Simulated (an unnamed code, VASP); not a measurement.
# SrAs2Pd2 in two plane-wave programs, part 2 of 2

Wanted: the spread between two codes on one cell, functional and k mesh. The cell is taken from a series of VASP runs on this material, whose earlier steps may have relaxed, scaled or displaced it; both programs get it as it stands.

VASP 6.6.1 and the unnamed code.

So far: Starting point; the unnamed code: relaxation of cell and atoms, LDA; VASP: relaxation of cell and atoms, LDA.

### 3. VASP: relaxation of cell and atoms, LDA (continued)

Level of this step: LDA; plane waves and PAW (Pd, Sr_sv, As) (VASP).

Numbers of over 12 decimals in the logs are rounded to 6 here.

Parts of OUTCAR (step 3):

```text
ion  position               nearest neighbor table
   1  0.250  0.750  0.500-   5 2.51   4 2.51   4 2.51   5 2.51   2 3.05   2 3.05   2 3.05   2 3.05
                             3 3.33   3 3.33   3 3.33   3 3.33
   2  0.750  0.250  0.500-   5 2.51   4 2.51   4 2.51   5 2.51   1 3.05   1 3.05   1 3.05   1 3.05
                             3 3.33   3 3.33   3 3.33   3 3.33
   3  0.000  0.000  0.000-   5 3.30   5 3.30   5 3.30   4 3.30   5 3.30   4 3.30   4 3.30   4 3.30
                             1 3.33   2 3.33   2 3.33   1 3.33   2 3.33   1 3.33   1 3.33   2 3.33
   4  0.376  0.376  0.000-   1 2.51   2 2.51   1 2.51   2 2.51   5 2.52   3 3.30   3 3.30   3 3.30
                             3 3.30   3 3.81
   5  0.624  0.624  0.000-   1 2.51   2 2.51   1 2.51   2 2.51   4 2.52   3 3.30   3 3.30   3 3.30
                             3 3.30   3 3.81

  LATTYP: Found a body centered tetragonal cell.
 ALAT       =     4.3198794808
 C/A-ratio  =     2.3457873718

 Subroutine GETGRP returns: Found 16 space group operations
 (whereof 16 operations were pure point group operations)

The static configuration has the point symmetry D_4h.

 Found    102 irreducible k-points:

   k-points           NKPTS =    102   k-points in BZ     NKDIM =    102   number of bands    NBANDS=     26

   dimension x,y,z NGX =    42 NGY =   42 NGZ =   42
   dimension x,y,z NGXF=    84 NGYF=   84 NGZF=   84

   ENCUT  =  450.0 eV  33.07 Ry    5.75 a.u.  10.23 10.23 10.23*2*pi/ulx,y,z

   NELECT =      40.0000    total number of electrons

 k-points in reciprocal lattice and weights: Automatic mesh
   0.00000000  0.00000000  0.00000000       0.001
   0.10000000 -0.00000000  0.00000000       0.008
   0.20000000 -0.00000000  0.00000000       0.008
   0.30000000  0.00000000 -0.00000000       0.008
   0.40000000 -0.00000000  0.00000000       0.008
   0.50000000 -0.00000000  0.00000000       0.004
   0.10000000  0.10000000 -0.00000000       0.008
   0.20000000  0.10000000  0.00000000       0.016
   0.30000000  0.10000000  0.00000000       0.016
[...]
-0.40000000 -0.40000000  0.40000000       0.002
   0.50000000  0.50000000  0.50000000       0.001

 average (electrostatic) potential at core
       1 -74.0344       2 -74.0344       3 -33.5977       4 -51.4048       5 -51.4048

 E-fermi :   6.9890

 k-point     1 :       0.0000    0.0000    0.0000
  band No.  band energies     occupation
    ...
     15       4.4568      2.00000
     16       4.6621      2.00000
     17       5.4322      2.00000
     18       5.4322      2.00000
     19       5.6105      2.00000
     20       7.6009     -0.00000
     21       7.6009     -0.00000
     22       7.6261     -0.00000
     23       9.0714     -0.00000
     24      11.0082      0.00000
    ...

 k-point     2 :       0.1000   -0.0000    0.0000
  band No.  band energies     occupation
    ...
     16       4.5940      2.00000
     17       5.0796      2.00000
     18       5.2194      2.00000
     19       5.9927      2.00000
     20       6.9976      0.90336
     21       7.5274     -0.00000
     22       8.2472     -0.00000
     23       9.3951     -0.00000
     24      11.0670      0.00000
     25      11.3789      0.00000
    ...

 k-point     3 :       0.2000   -0.0000    0.0000
  band No.  band energies     occupation
    ...
     16       4.4674      2.00000
     17       4.6924      2.00000
     18       4.8172      2.00000
     19       6.3942      2.00000
     20       6.6499      2.00630
     21       7.4540     -0.00011
     22       8.7901     -0.00000
     23      10.0321      0.00000
     24      10.7169      0.00000
     25      11.5317      0.00000
    ...

  Total       -0.0283579     -0.0283579      0.0078276      0.0000000     -0.0000000      0.0000000
  in kB       -0.4805189     -0.4805189      0.1326365      0.0000000     -0.0000000      0.0000000
  external PRESSURE =      -0.2761337 kB  Pullay stress =       0.0000000 kB

  energy-cutoff  :      450.00
  volume of cell :       94.55
      direct lattice vectors                 reciprocal lattice vectors
    -2.159939740  2.159939740  5.066759367     0.000000000  0.231487940  0.098682405
     2.159939740 -2.159939740  5.066759367     0.231487940  0.000000000  0.098682405
     2.159939740  2.159939740 -5.066759367     0.231487940  0.231487940  0.000000000

 POSITION                                       TOTAL-FORCE (eV/Angst)
 -----------------------------------------------------------------------------------
      2.15994      0.00000      2.53338         0.000000      0.000000     -0.000000
      0.00000      2.15994      2.53338         0.000000      0.000000     -0.000000
      0.00000      0.00000      0.00000         0.000000      0.000000     -0.000000
      0.00000      0.00000      3.80794         0.000000      0.000000      0.004587
      0.00000      0.00000      6.32558        -0.000000     -0.000000     -0.004587
 -----------------------------------------------------------------------------------
    total drift:                               -0.000000     -0.000000      0.000000

  FREE ENERGIE OF THE ION-ELECTRON SYSTEM (eV)
  ---------------------------------------------------
  free  energy   TOTEN  =       -29.7799224371 eV

  energy  without entropy=      -29.7799892220  energy(sigma->0) =      -29.77994470

 reached required accuracy - stopping structural energy minimisation

 total charge
# of ion       s       p       d       tot
------------------------------------------
    1        0.471   0.523   8.646   9.640
    2        0.471   0.523   8.646   9.640
    3        2.011   5.772   0.268   8.051
    4        1.225   1.486   0.081   2.791
    5        1.225   1.486   0.081   2.791
--------------------------------------------------
tot          5.402   9.790  17.721  32.912

[... 3 further parts left out ...]
```

CONTCAR:

```
SrAs2Pd2
   1.00000000000000
    -2.1599397404000000    2.1599397404000000    5.0667593669000004
     2.1599397404000000   -2.1599397404000000    5.0667593669000004
     2.1599397404000000    2.1599397404000000   -5.0667593669000004
  Pd              Sr              As
     2     1     2
Direct
     0.2500000000000000    0.7500000000000000    0.5000000000000000
     0.7500000000000000    0.2500000000000000    0.5000000000000000
     0.0000000000000000    0.0000000000000000    0.0000000000000000
     0.3757765368999983    0.3757765368999983    0.0000000000000000
     0.6242234631000017    0.6242234631000017    0.0000000000000000
```

The run keeps the 16 symmetry operations of its start, so it cannot find a distortion of lower symmetry.

### 4. Side by side

Known differences besides the potentials themselves: the two LDA forms differ slightly; both relaxations stop at a tolerance, which leaves soft axes loose, and VASP keeps its plane-wave basis; the data sets hold 76 valence electrons in the unnamed code (default PAW (the set named soft_2) files) and 40 in VASP; the cutoff is 420 eV in the unnamed code and 450 eV in VASP; VASP's log shows a relativistic correction to its local exchange, the unnamed code's none; the unnamed code adds a Pulay correction to the stress that steers its cell, VASP none. Total energies have different zeros and are not compared.

Both answers:

```tsv
quantity	unnamed code	VASP	difference
volume (Å³)	94.11	94.55	-0.47 %
edge a after relaxation, in the typed setting (Å)	5.908	5.916	-0.15 %
```

The walks stopped with 0.00 GPa left in the unnamed code and -0.03 GPa in VASP; each walk ends within a tolerance, so the volume difference is uncertain by about these residues over the bulk modulus, most in soft cells.

### 5. What came out

| Item | Value |
| --- | --- |
| difference in volume (relaxation of cell and atoms, LDA) | -0.47 % |

**Reading.** The difference in volume is -0.47 % (relaxation of cell and atoms, LDA), within the 1.2 % picked in this series as the mark of a large difference, as far as the stopping tolerances let one tell. Such differences can come from data sets, numerical settings and the points named under the comparisons, not from the functional's error against experiment.

Wall times of the underlying runs (cell relaxation, LDA, SrAs2Pd2, 5 atoms, k-mesh 10×10×10), on shared hosts:

| program | cutoff | hardware | wall time |
| --- | --- | --- | --- |
| VASP | 450 eV | 8 MPI ranks of Intel Xeon 6975P-C (Granite Rapids) | not given |
| unnamed code | 420 eV | 4 threads of Arm Neoverse V1 | 27 s |

[Lines on the potential files, build, host, timing and source positions are cut from VASP's logs without a mark.]

[Logs are printed without paths, hosts, clocks, repeated set-up lines and the standing remarks that a program may print on its own settings, such as how far it seeks lower states.]

[Hosts, paths, dates, database ids (printed as entryN), source tags and the programs' standing remarks are cut or masked in the printed files.]
